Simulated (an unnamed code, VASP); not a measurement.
# CuSi54C54 (start site: Cu_i (void)) in two plane-wave programs

Aim: how closely do two programs agree when they are given the same cell, functional and k mesh? Of the first pair: The structure shown is the start of the unnamed-code relaxation below; VASP solves that cell, so the two are compared at the walk's first step.

Calculated with the unnamed code; plane waves, with VASP 6.6.1 beside it; r2SCAN.

## 1. Starting point

The cell holds 109 atoms: 54 Si, 54 C and 1 Cu. Cell: a = 9.236 Å, b = 9.236 Å, c = 15.108 Å, α = 90.0°, β = 90.0°, γ = 120.0°. It derives from SiC (SiC (P6_3mc)). Nearest the centre at fractional (0.111, 0.222, 0.437): Cu109 at 0.05 Å, C80 at 1.97 Å, C56 at 1.97 Å, Si5 at 1.98 Å, Si11 at 1.99 Å, C62 at 2.04 Å, Si29 at 2.04 Å, Si38 at 2.35 Å. The cell carries charge +2.

## 2. The unnamed code: relaxation, r2SCAN

The unnamed code runs on its PAW soft_1 files.

The two programs are compared at the cell with which this relaxation starts, whose forces are those of its first step.

File input.yaml:

```yaml
crystal:
  lattice:
    - [9.23599493, 0.0, 0.0]
    - [-4.61799746, 7.99860624, 0.0]
    - [0.0, 0.0, 15.1078644]
  atoms:
    - { symbol: Si, position: [0.11111111, 0.22222222, 0.8329854] }
    - { symbol: Si, position: [0.22222222, 0.11111111, 0.3329854] }
    - { symbol: Si, position: [0.22222222, 0.11111111, 0.66650102] }
    - { symbol: Si, position: [0.11111111, 0.22222222, 0.16650102] }
    - { symbol: Si, position: [0.0, 0.0, 0.49972248] }
[... 2 atom lines left out ...]
    - { symbol: C, position: [0.0, 0.0, 0.37436694] }
    - { symbol: C, position: [0.11111111, 0.22222222, 0.70799668] }
[... 1 atom line left out ...]
    - { symbol: C, position: [0.22222222, 0.11111111, 0.54152848] }
[... 2 atom lines left out ...]
    - { symbol: Si, position: [0.22222222, 0.44444444, 0.3329854] }
[... 2 atom lines left out ...]
    - { symbol: Si, position: [0.0, 0.33333333, 0.49972248] }
[... 5 atom lines left out ...]
    - { symbol: C, position: [0.22222222, 0.44444444, 0.54152848] }
[... 2 atom lines left out ...]
    - { symbol: Si, position: [0.22222222, 0.77777778, 0.3329854] }
[... 2 atom lines left out ...]
    - { symbol: Si, position: [0.0, 0.66666667, 0.49972248] }
[... 2 atom lines left out ...]
    - { symbol: C, position: [0.0, 0.66666667, 0.37436694] }
[... 2 atom lines left out ...]
    - { symbol: C, position: [0.22222222, 0.77777778, 0.54152848] }
[... 2 atom lines left out ...]
    - { symbol: Si, position: [0.55555556, 0.11111111, 0.3329854] }
    - { symbol: Si, position: [0.55555556, 0.11111111, 0.66650102] }
[... 1 atom line left out ...]
    - { symbol: Si, position: [0.33333333, 0.0, 0.49972248] }
[... 2 atom lines left out ...]
    - { symbol: C, position: [0.33333333, 0.0, 0.37436694] }
[... 2 atom lines left out ...]
    - { symbol: C, position: [0.55555556, 0.11111111, 0.54152848] }
[... 2 atom lines left out ...]
    - { symbol: Si, position: [0.55555556, 0.44444444, 0.3329854] }
[... 2 atom lines left out ...]
    - { symbol: Si, position: [0.33333333, 0.33333333, 0.49972248] }
[... 2 atom lines left out ...]
    - { symbol: C, position: [0.33333333, 0.33333333, 0.37436694] }
    - { symbol: C, position: [0.44444444, 0.55555556, 0.70799668] }
    - { symbol: C, position: [0.55555556, 0.44444444, 0.20799668] }
    - { symbol: C, position: [0.55555556, 0.44444444, 0.54152848] }
[... 2 atom lines left out ...]
    - { symbol: Si, position: [0.55555556, 0.77777778, 0.3329854] }
[... 1 atom line left out ...]
    - { symbol: Si, position: [0.44444444, 0.88888889, 0.16650102] }
    - { symbol: Si, position: [0.33333333, 0.66666667, 0.49972248] }
[... 2 atom lines left out ...]
    - { symbol: C, position: [0.33333333, 0.66666667, 0.37436694] }
[... 2 atom lines left out ...]
    - { symbol: C, position: [0.55555556, 0.77777778, 0.54152848] }
[... 2 atom lines left out ...]
    - { symbol: Si, position: [0.88888889, 0.11111111, 0.3329854] }
[... 2 atom lines left out ...]
    - { symbol: Si, position: [0.66666667, 0.0, 0.49972248] }
[... 2 atom lines left out ...]
    - { symbol: C, position: [0.66666667, 0.0, 0.37436694] }
[... 1 atom line left out ...]
    - { symbol: C, position: [0.88888889, 0.11111111, 0.20799668] }
    - { symbol: C, position: [0.88888889, 0.11111111, 0.54152848] }
[... 2 atom lines left out ...]
    - { symbol: Si, position: [0.88888889, 0.44444444, 0.3329854] }
[... 2 atom lines left out ...]
    - { symbol: Si, position: [0.66666667, 0.33333333, 0.49972248] }
[... 2 atom lines left out ...]
    - { symbol: C, position: [0.66666667, 0.33333333, 0.37436694] }
[... 1 atom line left out ...]
    - { symbol: C, position: [0.88888889, 0.44444444, 0.20799668] }
    - { symbol: C, position: [0.88888889, 0.44444444, 0.54152848] }
[... 2 atom lines left out ...]
    - { symbol: Si, position: [0.88888889, 0.77777778, 0.3329854] }
[... 2 atom lines left out ...]
    - { symbol: Si, position: [0.66666667, 0.66666667, 0.49972248] }
[... 2 atom lines left out ...]
    - { symbol: C, position: [0.66666667, 0.66666667, 0.37436694] }
[... 2 atom lines left out ...]
    - { symbol: C, position: [0.88888889, 0.77777778, 0.54152848] }
[... 1 atom line left out ...]
    - { symbol: Cu, position: [0.111111, 0.222222, 0.437048] }
  host:
    repeats: [3, 3, 1]
    atoms:
      - { symbol: Si, position: [0.33333333, 0.66666667, 0.8329854] }
      - { symbol: Si, position: [0.66666667, 0.33333333, 0.3329854] }
      # ... 10 more atoms of the perfect host
total_charge: 2
basis:
  ecutwfc: 500
  xc_grid: 2
hamiltonian:
  xc: r2scan
  pseudopotentials: { kind: paw, paw: { folder: soft_1 } }
kpoints:
  mp_grid: { grid: [1, 1, 1], shift: [0.25, 0.25, 0.25] }
magnetization:
  spin_polarized: true
  initial_magnetization: 1
  spin_locking: { lock_magnetization: hard }
scf:
  occupations: { method: fixed }
  max_iter: 60
output:
  forces: true
  charged_corrections:
    epsilon: [7.09, 7.09, 7.35]
    static_epsilon: [10.43, 10.43, 10.95]
    defect_position: [0.111111, 0.222222, 0.437048]
relax:
  f_tol: 0.02
  max_steps: 80
  random_displacement: { amplitude: 0.05, seed: 647 }
checkpoint:
  write: "../qp2_M1.relax.run"
  compress: false
  write_wavefunctions: true
  write_every: 100000
```

Run with:

```console
$ dft run input.yaml --threads 4 --pin off --max-ram 15073MiB --backend cpu --events-out ev --progress --plain --runs-dir out
```

Numbers of over 12 decimals in the logs are rounded to 6 here.

Output:

```text
Warning: This run holds its total moment fixed (magnetization.spin_locking.lock_magnetization: hard) and mixes its density by anderson or broyden (scf.mixing.algorithm, typed or taken by auto). Slabs with a fixed moment have converged under broyden above another state at the same moment, at the default mixing steps and at smaller ones, and under scf.lower_state_search: standard, light or off a state that such a mixer [...]
Engine: dft, aarch64-unknown-linux-gnu
Pseudopotentials: kind: paw
Pseudopotential: Si, paw, valence charge 4, recommended cutoff 500 eV (meta_gga), soft_1/Si.paw
Pseudopotential: C, paw, valence charge 4, recommended cutoff 500 eV (meta_gga), soft_1/C.paw
Pseudopotential: Cu, paw, valence charge 19, recommended cutoff 500 eV (meta_gga), soft_1/Cu.paw
Functional definition: r2SCAN
  parameter k0 = 0.174
  parameter k1 = 0.065
  parameter a1 = 4.9479
  exchange = r2scan_x(k0 = k0, k1 = k1, a1 = a1)
  correlation = r2scan_c
Crystal: 109 atoms, lattice volume = 1116.095 Å³
Basis set: ecut = 500 eV, 28399 PW (Γ), exchange–correlation on 144×144×240 points (8 copies of the dense FFT grid, shifted against one another)
Bands: 334, of which v1, the nominal top of the filled ones, is band 225 counted from 1 (224 counted from 0)
Symmetry: 1 space group operations
k-points: 1
Non-local potential: Si, projectors of the file, l = 0: 2, l = 1: 2, l = 2: 1
Non-local potential: C, projectors of the file, l = 0: 2, l = 1: 2, l = 2: 1
Non-local potential: Cu, projectors of the file, l = 0: 3, l = 1: 2, l = 2: 3, l = 3: 1
PAW form: soft (Blöchl's): semilocal exchange-correlation on the pseudo side does not see the compensation charge
PAW frozen core: Si, regenerated for the run's functional (the file was generated under x = pbe(κ = 0.804, μ = 0.219515), c = pbe(β = 0.066725))
PAW frozen core: C, regenerated for the run's functional (the file was generated under x = pbe(κ = 0.804, μ = 0.219515), c = pbe(β = 0.066725))
PAW frozen core: Cu, regenerated for the run's functional (the file was generated under x = pbe(κ = 0.804, μ = 0.219515), c = pbe(β = 0.066725))
PAW one-centre angular grid: Si, 302 points (default); XC on 160 Gauss nodes
PAW one-centre angular grid: C, 302 points (default); XC on 219 of its mesh's 2255 points in the sphere
PAW one-centre angular grid: Cu, 590 points (default); XC on 160 Gauss nodes
Initial density: superposition of atomic densities (chi_scale 0.1, normalization cell)
Starting moments: Σ|m| = 1 μB on 109 of 109 sites
Initial wavefunctions: pseudopotential atomic-orbital guess
Functional: x = r2scan, c = r2scan; τ floored in thin density (d = 2e-4 eV/Å³)
SCF iter   1: F=—  HF=-54853.354170 eV  |F-HF|=—  |Δ(HF+E_count)|=         —  Δρ=7.85e-2 (↑7.34e-2 ↓7.85e-2)  dr2=3.10e2  dr2_τ=7.58e0  dr2_m=1.08e0  M=1.000 μB ∫|m|=1.025 μB  β_m=1.20  ethr=3.10e-3  ⟨swp⟩=5.0  Hψ=2260  notcnv=0  defer=212
preconditioner: auto → Resta (q_TF=auto, 2.344 Å⁻¹)  ε∞=3.9  [insulator: Δε(μ)=0.108 eV  Ē_g=13.668 eV  n_scr=244 (ndim 8)  ℏωp=23.3 eV  f_vac=0.000  ε∞_Penn≈3.9]
spin=Collinear: Resta preconditioning applied to the charge; magnetization (m = ρ↑ − ρ↓) channel mixes plain (no charge-response kernel on spin).
SCF iter   2: F=—  HF=-54794.033287 eV  |F-HF|=—  |Δ(HF+E_count)|=    5.93e1  Δρ=4.80e-2 (↑4.26e-2 ↓4.80e-2)  dr2=9.89e1  dr2_τ=4.33e-1  dr2_m=1.50e0  M=1.000 μB ∫|m|=1.120 μB  β_m=1.20  ethr=3.10e-3  ⟨swp⟩=3.0  Hψ=1149  notcnv=0  defer=214  κ⁻¹=1.0e0(r=1)
SCF iter   3: F=—  HF=-54776.602452 eV  |F-HF|=—  |Δ(HF+E_count)|=    1.74e1  Δρ=3.53e-2 (↑2.13e-2 ↓3.53e-2)  dr2=2.66e1  dr2_τ=8.54e-2  dr2_m=2.23e0  M=1.000 μB ∫|m|=1.339 μB  β_m=1.20  ethr=3.10e-3  ⟨swp⟩=4.0  Hψ=1153  notcnv=0  defer=214  κ⁻¹=5.3e-1(r=2)
SCF iter   4: F=—  HF=-54776.669927 eV  |F-HF|=—  |Δ(HF+E_count)|=   6.75e-2  Δρ=1.42e-2 (↑1.24e-2 ↓1.42e-2)  dr2=4.67e0  dr2_τ=2.46e-2  dr2_m=1.51e-1  M=1.000 μB ∫|m|=1.263 μB  β_m=1.20  ethr=3.10e-3  ⟨swp⟩=3.0  Hψ=917  notcnv=0  defer=213  κ⁻¹=2.4e-2(r=3)
SCF iter   5: F=—  HF=-54777.174556 eV  |F-HF|=—  |Δ(HF+E_count)|=   5.05e-1  Δρ=8.22e-3 (↑8.19e-3 ↓8.22e-3)  dr2=1.77e0  dr2_τ=8.90e-3  dr2_m=6.81e-3  M=1.000 μB ∫|m|=1.228 μB  β_m=1.20  ethr=1.04e-3  ⟨swp⟩=2.0  Hψ=1137  notcnv=0  defer=215  κ⁻¹=3.9e-3(r=4)
[...]
- { symbol: Si, position: [0.110900, 0.222168, 0.165361] }
    - { symbol: Si, position: [-0.00578446, -0.00887534, 0.504615] }
    - { symbol: Si, position: [0.000593042, -0.000895086, 0.999426] }
    - { symbol: C, position: [0.00117489, -0.000748409, 0.874455] }
    - { symbol: C, position: [-0.0058896, -0.0077871, 0.373300] }
    - { symbol: C, position: [0.111279, 0.222333, 0.708557] }
    - { symbol: C, position: [0.222292, 0.110759, 0.205925] }
    - { symbol: C, position: [0.222135, 0.111117, 0.542956] }
    - { symbol: C, position: [0.111632, 0.221569, 0.041202] }
    - { symbol: Si, position: [0.112228, 0.555111, 0.833637] }
    - { symbol: Si, position: [0.227538, 0.458081, 0.328045] }
    - { symbol: Si, position: [0.222504, 0.445141, 0.668367] }
    - { symbol: Si, position: [0.110426, 0.556401, 0.165170] }
    - { symbol: Si, position: [-0.00540416, 0.339151, 0.504892] }
    - { symbol: Si, position: [0.00057422, 0.332567, 0.999428] }
    - { symbol: C, position: [0.00110688, 0.332627, 0.874419] }
    - { symbol: C, position: [-0.00495272, 0.338376, 0.372772] }
    - { symbol: C, position: [0.111140, 0.555886, 0.708640] }
    - { symbol: C, position: [0.222626, 0.445505, 0.205888] }
    - { symbol: C, position: [0.222555, 0.447090, 0.542877] }
    - { symbol: C, position: [0.111641, 0.554963, 0.041023] }
    - { symbol: Si, position: [0.112173, 0.888150, 0.833610] }
    - { symbol: Si, position: [0.220630, 0.778469, 0.332522] }
    - { symbol: Si, position: [0.222197, 0.777910, 0.667112] }
    - { symbol: Si, position: [0.110267, 0.887551, 0.165105] }
    - { symbol: Si, position: [-0.0006122, 0.667775, 0.500161] }
    - { symbol: Si, position: [0.000708419, 0.665908, 0.999367] }
    - { symbol: C, position: [0.00123995, 0.665934, 0.874631] }
    - { symbol: C, position: [-0.00129309, 0.667546, 0.374612] }
    - { symbol: C, position: [0.111114, 0.888521, 0.708695] }
    - { symbol: C, position: [0.221778, 0.777844, 0.207886] }
    - { symbol: C, position: [0.221220, 0.778504, 0.541698] }
    - { symbol: C, position: [0.111551, 0.887954, 0.041031] }
    - { symbol: Si, position: [0.445340, 0.221385, 0.833626] }
    - { symbol: Si, position: [0.554688, 0.112655, 0.332538] }
    - { symbol: Si, position: [0.555403, 0.111130, 0.667128] }
    - { symbol: Si, position: [0.445396, 0.222788, 0.165132] }
    - { symbol: Si, position: [0.332694, 0.000527203, 0.500376] }
    - { symbol: Si, position: [0.333941, -0.00095677, 0.999470] }
    - { symbol: C, position: [0.334521, -0.000887967, 0.874483] }
    - { symbol: C, position: [0.333576, -0.000362383, 0.374729] }
    - { symbol: C, position: [0.444840, 0.222308, 0.708631] }
    - { symbol: C, position: [0.555303, 0.111387, 0.207850] }
    - { symbol: C, position: [0.554865, 0.112128, 0.541689] }
    - { symbol: C, position: [0.445210, 0.221576, 0.040978] }
    - { symbol: Si, position: [0.445521, 0.555126, 0.833635] }
    - { symbol: Si, position: [0.558363, 0.447444, 0.331897] }
    - { symbol: Si, position: [0.556613, 0.445119, 0.668873] }
[...]
- { symbol: Si, position: [0.665538, 0.333891, 0.500222] }
    - { symbol: Si, position: [0.667094, 0.332408, 0.999351] }
[...]
- { symbol: C, position: [0.885881, 0.447476, 0.543613] }
    - { symbol: C, position: [0.778378, 0.554697, 0.040906] }
    - { symbol: Si, position: [0.778743, 0.888325, 0.833670] }
    - { symbol: Si, position: [0.885899, 0.774883, 0.331801] }
    - { symbol: Si, position: [0.888314, 0.776689, 0.668827] }
    - { symbol: Si, position: [0.776766, 0.887448, 0.165127] }
    - { symbol: Si, position: [0.665555, 0.667620, 0.500131] }
    - { symbol: Si, position: [0.667305, 0.665917, 0.999401] }
    - { symbol: C, position: [0.667838, 0.665971, 0.874547] }
    - { symbol: C, position: [0.665746, 0.667581, 0.374547] }
    - { symbol: C, position: [0.777688, 0.888557, 0.708562] }
    - { symbol: C, position: [0.888349, 0.777265, 0.207328] }
    - { symbol: C, position: [0.885572, 0.773706, 0.543731] }
    - { symbol: C, position: [0.778218, 0.887952, 0.040969] }
    - { symbol: Cu, position: [0.109906, 0.223368, 0.414835] }
```

It took 11 min on 4 threads of Arm Neoverse V1, shared host; peak memory 5.4 GiB.

Reading the cycles: dr2 is the Hartree energy of the density residual (eV), the measure of convergence; HF is the Harris–Foulkes estimate of the energy, which meets the free energy F at convergence.

[end of part 1 of 2]

[Lines on the potential files, build, host, timing and source positions are cut from VASP's logs without a mark.]

[Logs are printed without paths, hosts, clocks, repeated set-up lines and the standing remarks that a program may print on its own settings, such as how far it seeks lower states.]

[Hosts, paths, dates, database ids (printed as entryN), source tags and the programs' standing remarks are cut or masked in the printed files.]

[VASP runs that did not converge can be left out without a line of their own.]
